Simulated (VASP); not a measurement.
# ScGa (Cmcm) in VASP: notebook, part 2 of 2

VASP 6.6.1. Earlier steps stand in the parts before.

## (6) Single point, PBEsol

INCAR reads:

```
SYSTEM = ScGa
  PREC = Accurate
  ENCUT = 520
  EDIFF = 1E-6
  ISMEAR = 1
  SIGMA = 0.025
  LREAL = .FALSE.
  LASPH = .TRUE.
  NELM = 100
  ALGO = Normal
  ISIF = 2
  LWAVE = .FALSE.
  LCHARG = .FALSE.
  GGA = PS
  NBANDS = 32
```

KPOINTS reads:

```
Automatic mesh
0
G
  6 6 6
  0 0 0
```

POSCAR reads:

```
ScGa
1.0
    2.0110000000     -5.1025000000      0.0000000000
    2.0110000000      5.1025000000      0.0000000000
    0.0000000000      0.0000000000      3.8950000000
Sc Ga
2 2
Direct
    0.8620000000      0.1380000000      0.2500000000
    0.1380000000      0.8620000000      0.7500000000
    0.5830000000      0.4170000000      0.2500000000
    0.4170000000      0.5830000000      0.7500000000
```

Potentials or basis: VASP PAW PBE potentials, release 64 (Sc_sv, Ga_d).

Started as:

```
cat potpaw_PBE.64/Sc_sv/POTCAR potpaw_PBE.64/Ga_d/POTCAR > POTCAR
mpirun -np 1 vasp_std > vasp.out
```

OUTCAR:

```text
SYSTEM = ScGa
   PREC = Accurate
   ENCUT = 520
   EDIFF = 1E-6
   ISMEAR = 1
   LREAL = .FALSE.
   LASPH = .TRUE.
   NELM = 100
   ISIF = 2
   GGA = PS

 ion  position               nearest neighbor table
   1  0.862  0.138  0.250-   3 2.85   4 2.86   4 2.86   4 2.86   4 2.86   3 3.02   3 3.02   2 3.42
                             2 3.42
   2  0.138  0.862  0.750-   4 2.85   3 2.86   3 2.86   3 2.86   3 2.86   4 3.02   4 3.02   1 3.42
                             1 3.42
   3  0.583  0.417  0.250-   4 2.58   4 2.58   1 2.85   2 2.86   2 2.86   2 2.86   2 2.86   1 3.02
                             1 3.02
   4  0.417  0.583  0.750-   3 2.58   3 2.58   2 2.85   1 2.86   1 2.86   1 2.86   1 2.86   2 3.02
                             2 3.02

  LATTYP: Found a base centered orthorhombic cell.
 ALAT       =     4.0220000000
 B/A-ratio  =     2.5372948782
 C/A-ratio  =     0.9684236698

  Lattice vectors:

 A1 = (   2.0110000000,  -5.1025000000,   0.0000000000)
 A2 = (   2.0110000000,   5.1025000000,   0.0000000000)
 A3 = (   0.0000000000,   0.0000000000,   3.8950000000)

Analysis of symmetry for initial positions (statically):
=====================================================================
 Subroutine PRICEL returns:
 Original cell was already a primitive cell.

 Routine SETGRP: Setting up the symmetry group for a
 base centered orthorhombic supercell.

 Subroutine GETGRP returns: Found  8 space group operations
 (whereof  4 operations were pure point group operations)
 out of a pool of  8 trial point group operations.

The static configuration has the point symmetry C_2h.
 The point group associated with its full space group is D_2h.

Analysis of symmetry for dynamics (positions and initial velocities):
=====================================================================
 Subroutine PRICEL returns:
 Original cell was already a primitive cell.

 Routine SETGRP: Setting up the symmetry group for a
 base centered orthorhombic supercell.

 Subroutine GETGRP returns: Found  8 space group operations
[... 130 lines left out ...]
  Fermi-wavevector in a.u.,A,eV,Ry     =   1.381161  2.610016 25.954562  1.907606
  Thomas-Fermi vector in A             =   2.505971
   LORBIT       =      0    0 simple, 1 ext, 2 COOP (PROOUT), +10 PAW based schemes
   GGA     = PS    functional components
   LHFCALC =     F    Hartree Fock is set to
   AEXX    =    0.0000 exact exchange contribution
   IVDW    =     0    specifies the selected vdW correction
   LEPSILON=     F    determine dielectric tensor
   LRPA    =     F    only Hartree local field effects (RPA)
 non-spin polarized calculation
 Methfessel and Paxton  Order N= 1 SIGMA  =   0.03
  energy-cutoff  :      520.00
  volume of cell :       79.93
 maximum number of plane-waves:      2191
 NGX is ok and might be reduce to    42
   NGX = 21   NGY = 21   NGZ = 15

 number of electron      47.9999996 magnetization

 Free energy of the ion-electron system (eV)
  ---------------------------------------------------
  ext. energy  EPLUGINS =         0.00000000
  ---------------------------------------------------
  free energy    TOTEN  =       -22.42266822 eV

  energy without entropy =      -22.42247121  energy(sigma->0) =      -22.42260255

 E-fermi :   4.5619     XC(G=0): -10.8197

 val. band max:        4.5526109806   @ k =   0.3333  -0.0000   0.3333
 cond. band min:       4.5629433332   @ k =   0.5000   0.5000   0.1667
 fundamental gap:      0.0103323526
 Fermi energy:         4.5618962756

 k-point     1 :       0.0000    0.0000    0.0000
  band No.  band energies     occupation
      1     -44.6552      2.00000
      2     -44.6327      2.00000
      3     -23.4602      2.00000
      4     -23.3742      2.00000
      5     -23.3549      2.00000
      6     -23.3516      2.00000
[... 829 lines left out ...]
     31       7.7596      0.00000
     32       8.2465      0.00000

 [... further k-points ...]

------------------------ aborting loop because EDIFF is reached ----------------------------------------

  FORCE on cell =-STRESS in cart. coord.  units (eV):
  Direction    XX          YY          ZZ          XY          YZ          ZX
  --------------------------------------------------------------------------------------
  -------------------------------------------------------------------------------------
  Total       -0.8001773     -1.2095756     -1.4899219      0.0000000      0.0000000      0.0000000
  in kB      -16.0385191    -24.2443795    -29.8635568      0.0000000      0.0000000      0.0000000
  external PRESSURE =     -23.3821518 kB  Pullay stress =       0.0000000 kB

 VOLUME and BASIS-vectors are now :
 -----------------------------------------------------------------------------
  energy-cutoff  :      520.00
  volume of cell :       79.93
      direct lattice vectors                 reciprocal lattice vectors
     2.011000000 -5.102500000  0.000000000     0.248632521 -0.097991181  0.000000000
     2.011000000  5.102500000  0.000000000     0.248632521  0.097991181  0.000000000
     0.000000000  0.000000000  3.895000000     0.000000000  0.000000000  0.256739409

 POSITION                                       TOTAL-FORCE (eV/Angst)
 -----------------------------------------------------------------------------------
      2.01100     -3.69421      0.97375         0.000000      0.011716     -0.000000
      2.01100      3.69421      2.92125         0.000000     -0.011716     -0.000000
      2.01100     -0.84701      0.97375         0.000000      0.173108      0.000000
      2.01100      0.84701      2.92125         0.000000     -0.173108     -0.000000
 -----------------------------------------------------------------------------------
    total drift:                                0.000000     -0.000000     -0.000000

  FREE ENERGIE OF THE ION-ELECTRON SYSTEM (eV)
  ---------------------------------------------------
  free  energy   TOTEN  =       -22.4226682233 eV

  energy  without entropy=      -22.4224712133  energy(sigma->0) =      -22.42260255
```

OSZICAR:

```text
N       E                     dE             d eps       ncg     rms          rms(c)
DAV:   1     0.631607965325E+03    0.63161E+03   -0.22571E+04  3368   0.232E+03
DAV:   2     0.439806177731E+02   -0.58763E+03   -0.57178E+03  3864   0.687E+02
DAV:   3    -0.230046381542E+02   -0.66985E+02   -0.64810E+02  4608   0.239E+02
DAV:   4    -0.255868909663E+02   -0.25823E+01   -0.25456E+01  4912   0.446E+01
DAV:   5    -0.256584747370E+02   -0.71584E-01   -0.71437E-01  4936   0.783E+00    0.100E+01
DAV:   6    -0.225882864021E+02    0.30702E+01   -0.89817E+00  4752   0.207E+01    0.260E+00
DAV:   7    -0.224497153629E+02    0.13857E+00   -0.88157E-01  4800   0.793E+00    0.114E+00
DAV:   8    -0.224272362207E+02    0.22479E-01   -0.82613E-02  4440   0.264E+00    0.438E-01
DAV:   9    -0.224239449223E+02    0.32913E-02   -0.46085E-02  4896   0.166E+00    0.222E-01
DAV:  10    -0.224226648298E+02    0.12801E-02   -0.87096E-03  4832   0.752E-01    0.437E-02
DAV:  11    -0.224226716062E+02   -0.67764E-05   -0.37417E-04  5024   0.156E-01    0.165E-02
DAV:  12    -0.224226697063E+02    0.18998E-05   -0.63511E-05  4488   0.617E-02    0.951E-03
DAV:  13    -0.224226687950E+02    0.91130E-06   -0.17648E-05  4168   0.298E-02    0.385E-03
DAV:  14    -0.224226682233E+02    0.57178E-06   -0.12499E-06  3136   0.122E-02
   1 F= -.22422668E+02 E0= -.22422603E+02  d E =-.197010E-03
```

Wall time 89 s (1 thread of Intel Xeon 6975P-C (Granite Rapids), shared host); peak memory 0.28 GiB.

Results:

```yaml
Free_energy: -22.4227 eV
Pressure: -2.3 GPa
Largest_force: 0.173 eV/Å
Band_gap_on_the_k_mesh: zero (bands 24 and 25 overlap by 0.95 eV)
```

Forces on the atoms (eV/Å):
```
Sc   0.000  0.012  0.000
Sc   0.000 -0.012  0.000
Ga   0.000  0.173  0.000
Ga   0.000 -0.173  0.000
```

Caveat: the PAW data sets were made with another functional, which shifts forces and pressure a little.

## (7) Summary

```tsv
smearing	gap on the mesh (eV)	pressure (GPa)	largest force (eV/Å)
methfessel-paxton 0.25 eV	none	-2.3	0.16
methfessel-paxton 0.15 eV	none	-2.3	0.17
methfessel-paxton 0.1 eV	none	-2.3	0.17
methfessel-paxton 0.05 eV	none	-2.3	0.17
methfessel-paxton 0.025 eV	none	-2.3	0.17
```

Alike in all rows: task single point; level PBEsol; potentials or basis VASP PAW PBE potentials, release 64 (Sc_sv, Ga_d); no spin polarisation; cell as given; k mesh 6 × 6 × 6; cutoff (eV) 520.

Caveats: the PAW data sets were made with another functional, which shifts forces and pressure a little.

Absolute energies hang on the potentials; compare differences alone.
